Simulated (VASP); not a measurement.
# NaWO3 (P4/mmm) in VASP: single point with r2SCAN

Aim: the single point of NaWO3 with r2SCAN.

Everything below comes from runs of VASP 6.6.1. Logs are shortened: lines on timing, memory, paths and dates and some standing lists are left out, and cuts for length are marked.

## 1. The cell of the first run

Symmetry: P4/mmm, No. 123, tetragonal system. The conventional cell has a = 3.696 Å, b = 3.696 Å, c = 4.158 Å, α = 90.00°, β = 90.00°, γ = 90.00°. Na (site symmetry 4/mmm) has 12 O at 2.61 to 2.78 Å and 8 W at 3.34 Å within 3.4 Å. W (site symmetry 4/mmm) has 6 O at 1.85 to 2.08 Å within 2.5 Å. O (site symmetry 4/mmm) has 2 W at 2.08 Å and 4 Na at 2.61 Å and 8 O at 2.78 Å within 2.8 Å. O (site symmetry mmm) has 2 W at 1.85 Å within 2.5 Å.

## 2. Single point, r2SCAN (strain -0.040 along x and y, +0.080 along z)

POSCAR

```
NaWO3
1.0
    3.6960000000      0.0000000000      0.0000000000
    0.0000000000      3.6960000000      0.0000000000
    0.0000000000      0.0000000000      4.1580000000
Na W O
1 1 3
Direct
    0.0000000000      0.0000000000      0.0000000000
    0.5000000000      0.5000000000      0.5000000000
    0.5000000000      0.5000000000      0.0000000000
    0.0000000000      0.5000000000      0.5000000000
    0.5000000000      0.0000000000      0.5000000000
```

INCAR.step1

```
SYSTEM = NaWO3
PREC     = Accurate       ! precision mode
ENCUT    = 520            ! plane-wave cutoff, eV
ISMEAR   = 0              ! smearing method
SIGMA    = 0.15           ! smearing width, eV
LREAL    = .FALSE.        ! projectors in reciprocal space
LASPH    = .TRUE.         ! aspherical terms in the spheres
NELM     = 100            ! most SCF steps
NBANDS   = 28             ! bands
GGA      = PE             ! functional
ALGO     = Normal         ! electronic algorithm
EDIFF    = 1E-4           ! SCF threshold, eV
LWAVE    = .TRUE.         ! write WAVECAR
LCHARG   = .FALSE.        ! write CHGCAR
```

INCAR.step2

```
SYSTEM = NaWO3
PREC     = Accurate       ! precision mode
ENCUT    = 520            ! plane-wave cutoff, eV
EDIFF    = 1E-6           ! SCF threshold, eV
ISMEAR   = 0              ! smearing method
SIGMA    = 0.15           ! smearing width, eV
LREAL    = .FALSE.        ! projectors in reciprocal space
LASPH    = .TRUE.         ! aspherical terms in the spheres
NELM     = 100            ! most SCF steps
ALGO     = Normal         ! electronic algorithm
ISIF     = 2              ! what is computed and relaxed
LWAVE    = .FALSE.        ! write WAVECAR
LCHARG   = .FALSE.        ! write CHGCAR
METAGGA  = R2SCAN         ! meta-GGA
LMIXTAU  = .TRUE.       
NBANDS   = 28             ! bands
ISTART   = 1
```

KPOINTS

```
Automatic mesh
0
G
  12 12 12
  0 0 0
```

Potentials or basis: VASP PAW PBE potentials, release 64 (Na_pv, W_sv, O).

Run with:

```sh
> cat potpaw_PBE.64/Na_pv/POTCAR potpaw_PBE.64/W_sv/POTCAR potpaw_PBE.64/O/POTCAR > POTCAR
> cp INCAR.step1 INCAR
> mpirun -np 1 vasp_std > vasp.out
> cp INCAR.step2 INCAR
> mpirun -np 1 vasp_std > vasp.out
```

OUTCAR:

```text
SYSTEM = NaWO3
   PREC = Accurate
   ENCUT = 520
   EDIFF = 1E-6
   ISMEAR = 0
   LREAL = .FALSE.
   LASPH = .TRUE.
   NELM = 100
   ISIF = 2
   METAGGA = R2SCAN
   ISTART = 1

 ion  position               nearest neighbor table
   1  0.000  0.000  0.000-
   2  0.500  0.500  0.500-   4 1.85   5 1.85   5 1.85   4 1.85   3 2.08   3 2.08
   3  0.500  0.500  0.000-   2 2.08   2 2.08
   4  0.000  0.500  0.500-   2 1.85   2 1.85
   5  0.500  0.000  0.500-   2 1.85   2 1.85

  LATTYP: Found a simple tetragonal cell.
 ALAT       =     3.6960000000
 C/A-ratio  =     1.1250000000

  Lattice vectors:

 A1 = (   3.6960000000,   0.0000000000,   0.0000000000)
 A2 = (   0.0000000000,   3.6960000000,   0.0000000000)
 A3 = (   0.0000000000,   0.0000000000,   4.1580000000)

Analysis of symmetry for initial positions (statically):
=====================================================================
 Subroutine PRICEL returns:
 Original cell was already a primitive cell.

 Routine SETGRP: Setting up the symmetry group for a
 simple tetragonal supercell.

 Subroutine GETGRP returns: Found 16 space group operations
 (whereof 16 operations were pure point group operations)
 out of a pool of 16 trial point group operations.

The static configuration has the point symmetry D_4h.

Analysis of symmetry for dynamics (positions and initial velocities):
=====================================================================
 Subroutine PRICEL returns:
 Original cell was already a primitive cell.

 Routine SETGRP: Setting up the symmetry group for a
 simple tetragonal supercell.

 Subroutine GETGRP returns: Found 16 space group operations
 (whereof 16 operations were pure point group operations)
 out of a pool of 16 trial point group operations.

The dynamic configuration has the point symmetry D_4h.

 Subroutine INISYM returns: Found 16 space group operations
 (whereof 16 operations are pure point group operations),
 and found     1 'primitive' translations

----------------------------------------------------------------------------------------

                                     Primitive cell

  volume of cell :      56.8000

  direct lattice vectors                    reciprocal lattice vectors
     3.696000000  0.000000000  0.000000000     0.270562771  0.000000000  0.000000000
     0.000000000  3.696000000  0.000000000     0.000000000  0.270562771  0.000000000
     0.000000000  0.000000000  4.158000000     0.000000000  0.000000000  0.240500241

  length of vectors
     3.696000000  3.696000000  4.158000000     0.270562771  0.270562771  0.240500241

  position of ions in fractional coordinates (direct lattice)
     0.000000000  0.000000000  0.000000000
     0.500000000  0.500000000  0.500000000
     0.500000000  0.500000000  0.000000000
     0.000000000  0.500000000  0.500000000
     0.500000000  0.000000000  0.500000000

  ion indices of the primitive-cell ions
   primitive index   ion index
                 1           1
                 2           2
                 3           3
                 4           4
                 5           5

----------------------------------------------------------------------------------------

 KPOINTS: Automatic mesh

Automatic generation of k-mesh.
 Grid dimensions read from file:
 generate k-points for:   12   12   12

 Generating k-lattice:

  Cartesian coordinates                     Fractional coordinates (reciprocal lattice)
     0.022546898  0.000000000  0.000000000     0.083333333  0.000000000  0.000000000
     0.000000000  0.022546898  0.000000000     0.000000000  0.083333333  0.000000000
     0.000000000  0.000000000  0.020041687     0.000000000  0.000000000  0.083333333

  Length of vectors
     0.022546898  0.022546898  0.020041687

  Shift w.r.t. Gamma in fractional coordinates (k-lattice)
     0.000000000  0.000000000  0.000000000

 Subroutine IBZKPT returns following result:
 ===========================================

 Found    196 irreducible k-points:

 Following reciprocal coordinates:
            Coordinates               Weight
  0.000000  0.000000  0.000000      1.000000
  0.083333  0.000000  0.000000      4.000000
  0.166667  0.000000  0.000000      4.000000
  0.250000  0.000000  0.000000      4.000000
  0.333333  0.000000  0.000000      4.000000
  0.416667  0.000000  0.000000      4.000000
[... 16 lines left out ...]
  0.333333  0.333333  0.000000      4.000000
  0.416667  0.333333  0.000000      8.000000
 [... further k-points ...]
   k-points           NKPTS =    196   k-points in BZ     NKDIM =    196   number of bands    NBANDS=     28
   number of dos      NEDOS =    301   number of ions     NIONS =      5
   total plane-waves  NPLWV =  25088
   dimension x,y,z NGX =    28 NGY =   28 NGZ =   32
   dimension x,y,z NGXF=    56 NGYF=   56 NGZF=   64
   ions per type =               1   1   3
   NGX,Y,Z   is equivalent  to a cutoff of  12.59, 12.59, 12.79 a.u.
   NGXF,Y,Z  is equivalent  to a cutoff of  25.19, 25.19, 25.59 a.u.
 SYSTEM =  NaWO3
   PREC   = accura    normal or accurate (medium, high low for compatibility)
   ISTART =      1    job   : 0-new  1-cont  2-samecut
   ICHARG =      0    charge: 1-file 2-atom 10-const
   ISPIN  =      1    spin polarized calculation?
   LNONCOLLINEAR =      F non collinear calculations
   LSORBIT =      F    spin-orbit coupling
   LASPH  =      T    aspherical Exc in radial PAW
   ENCUT  =  520.0 eV  38.22 Ry    6.18 a.u.   6.87  6.87  7.73*2*pi/ulx,y,z
   NELM   =    100;   NELMIN=  2; NELMDL=  0     # of ELM steps
   EDIFF  = 0.1E-05   stopping-criterion for ELM
   LREAL  =      F    real-space projection
   EDIFFG = 0.1E-04   stopping-criterion for IOM
   NSW    =      0    number of steps for IOM
   IBRION =     -1    ionic relax: 0-MD 1-quasi-New 2-CG
   NFREE  =      0    steps in history (QN), initial steepest desc. (CG)
   ISIF   =      2    stress and relaxation
   ISYM   =      2    0-nonsym 1-usesym 2-fastsym
   POTIM  = 0.5000    time-step for ionic-motion
   TEBEG  =    0.0;   TEEND  =   0.0 temperature during run
   PSTRESS=    0.0 pullay stress
   NELECT =      39.0000    total number of electrons
   NUPDOWN=      -1.0000    fix difference up-down
   EMIN   =  10.00;   EMAX   =-10.00  energy-range for DOS
   EFERMI =   0.00;   METHOD = LEGACY
   ISMEAR =     0;   SIGMA  =   0.15  broadening in eV -4-tet -1-fermi 0-gaus
   EFERMI_NEDOS =   21; number of points for ismear=-14 and -15
   IALGO  =     38    algorithm
   IMIX   =      4    mixing-type and parameters
     AMIX     =   0.40;   BMIX     =  1.00
     AMIX_MAG =   1.60;   BMIX_MAG =  1.00
  volume/ion in A,a.u.               =      11.36        76.66
  Fermi-wavevector in a.u.,A,eV,Ry     =   1.444265  2.729265 28.380413  2.085901
  Thomas-Fermi vector in A             =   2.562579
   LORBIT       =      0    0 simple, 1 ext, 2 COOP (PROOUT), +10 PAW based schemes
   METAGGA = R2SCAN    functional components
   LHFCALC =     F    Hartree Fock is set to
   AEXX    =    0.0000 exact exchange contribution
   IVDW    =     0    specifies the selected vdW correction
   LEPSILON=     F    determine dielectric tensor
   LRPA    =     F    only Hartree local field effects (RPA)
 non-spin polarized calculation
 Gauss-broadening in eV      SIGMA  =   0.15
  energy-cutoff  :      520.00
  volume of cell :       56.80
 maximum number of plane-waves:      1552
 NGX is ok and might be reduce to    28
   NGX = 13   NGY = 13   NGZ = 15

 number of electron      39.0000001 magnetization

 Free energy of the ion-electron system (eV)
  ---------------------------------------------------
  ext. energy  EPLUGINS =         0.00000000
  ---------------------------------------------------
  free energy    TOTEN  =       -83.48162483 eV

  energy without entropy =      -83.46871337  energy(sigma->0) =      -83.47516910

 E-fermi :   6.2352     XC(G=0): -11.6846

 val. band max:        6.2250660611   @ k =   0.0833   0.0833   0.2500
 cond. band min:       6.2364237604   @ k =   0.3333   0.0833   0.2500
 fundamental gap:      0.0113576993
 Fermi energy:         6.2352294193

 k-point     1 :       0.0000    0.0000    0.0000
  band No.  band energies     occupation
      1     -72.0050      2.00000
      2     -35.7511      2.00000
      3     -35.7511      2.00000
      4     -35.4872      2.00000
      5     -19.4250      2.00000
      6     -19.3679      2.00000
[... 20 lines left out ...]
     27      15.3638      0.00000
     28      17.9114      0.00000

 k-point     2 :       0.0833    0.0000    0.0000
  band No.  band energies     occupation
      1     -72.0049      2.00000
      2     -35.7615      2.00000
      3     -35.7506      2.00000
      4     -35.4867      2.00000
      5     -19.4248      2.00000
      6     -19.3715      2.00000
[... 20 lines left out ...]
     27      15.4771      0.00000
     28      17.8717      0.00000

 k-point     3 :       0.1667    0.0000    0.0000
  band No.  band energies     occupation
      1     -72.0046      2.00000
      2     -35.7898      2.00000
      3     -35.7494      2.00000
      4     -35.4855      2.00000
      5     -19.4244      2.00000
      6     -19.3810      2.00000
[... 20 lines left out ...]
     27      15.8488      0.00000
     28      17.7694      0.00000

 k-point     4 :       0.2500    0.0000    0.0000
  band No.  band energies     occupation
      1     -72.0043      2.00000
      2     -35.8280      2.00000
      3     -35.7477      2.00000
      4     -35.4837      2.00000
      5     -19.4238      2.00000
      6     -19.3937      2.00000
[... 578 lines left out ...]
     27      16.4817      0.00000
     28      16.6490      0.00000

 k-point    23 :       0.3333    0.3333    0.0000
  band No.  band energies     occupation
      1     -72.0029      2.00000
      2     -35.8607      2.00000
      3     -35.8602      2.00000
      4     -35.4768      2.00000
      5     -19.4209      2.00000
      6     -19.3940      2.00000
[... 20 lines left out ...]
     27      16.0432      0.00000
     28      16.7948      0.00000

 k-point    24 :       0.4167    0.3333    0.0000
  band No.  band energies     occupation
      1     -72.0026      2.00000
      2     -35.8878      2.00000
      3     -35.8592      2.00000
      4     -35.4756      2.00000
      5     -19.4203      2.00000
      6     -19.3968      2.00000
[... 20 lines left out ...]
     27      15.8492      0.00000
     28      17.4031      0.00000

 [... further k-points ...]
[... 5 lines left out ...]
  --------------------------------------------------------------------------------------
  -------------------------------------------------------------------------------------
  Total       10.9913275     10.9913275     -6.6136988      0.0000000     -0.0000000      0.0000000
  in kB      310.0361395    310.0361395   -186.5548674      0.0000000     -0.0000000      0.0000000
  external PRESSURE =     144.5058039 kB  Pullay stress =       0.0000000 kB

 VOLUME and BASIS-vectors are now :
 -----------------------------------------------------------------------------
  energy-cutoff  :      520.00
  volume of cell :       56.80
      direct lattice vectors                 reciprocal lattice vectors
     3.696000000  0.000000000  0.000000000     0.270562771  0.000000000  0.000000000
     0.000000000  3.696000000  0.000000000     0.000000000  0.270562771  0.000000000
     0.000000000  0.000000000  4.158000000     0.000000000  0.000000000  0.240500241

 POSITION                                       TOTAL-FORCE (eV/Angst)
 -----------------------------------------------------------------------------------
      0.00000      0.00000      0.00000         0.000000      0.000000      0.000000
      1.84800      1.84800      2.07900         0.000000      0.000000      0.000000
      1.84800      1.84800      0.00000         0.000000      0.000000      0.000000
      0.00000      1.84800      2.07900         0.000000      0.000000      0.000000
      1.84800      0.00000      2.07900         0.000000      0.000000      0.000000
 -----------------------------------------------------------------------------------
    total drift:                                0.000000      0.000000      0.000000

  FREE ENERGIE OF THE ION-ELECTRON SYSTEM (eV)
  ---------------------------------------------------
  free  energy   TOTEN  =       -83.4816248310 eV

  energy  without entropy=      -83.4687133728  energy(sigma->0) =      -83.47516910
```

Run time: 6.5 min. Hardware: 1 thread of Intel Xeon 6975P-C (Granite Rapids), shared host; peak memory 0.38 GiB.

What came out:

* Free energy: -83.4816 eV
* Pressure: 14.5 GPa
* Band gap on the k mesh: zero (an odd number of electrons rules out a gap without spin polarisation)

Stress tensor (GPa, compression positive):
```
 31.00   0.00   0.00
  0.00  31.00   0.00
  0.00   0.00 -18.66
```

Caveat: the cell differs from its parent crystal (strain -0.040 along x and y, +0.080 along z); the stress differs along the axes, from -19 to 31 GPa; the PAW data sets were made with another functional, which shifts forces and pressure a little; spin-orbit coupling is left out, which moves the levels of the heavy elements; an odd number of electrons without spin polarisation forces a metal; a magnetic or distorted state may lie lower.
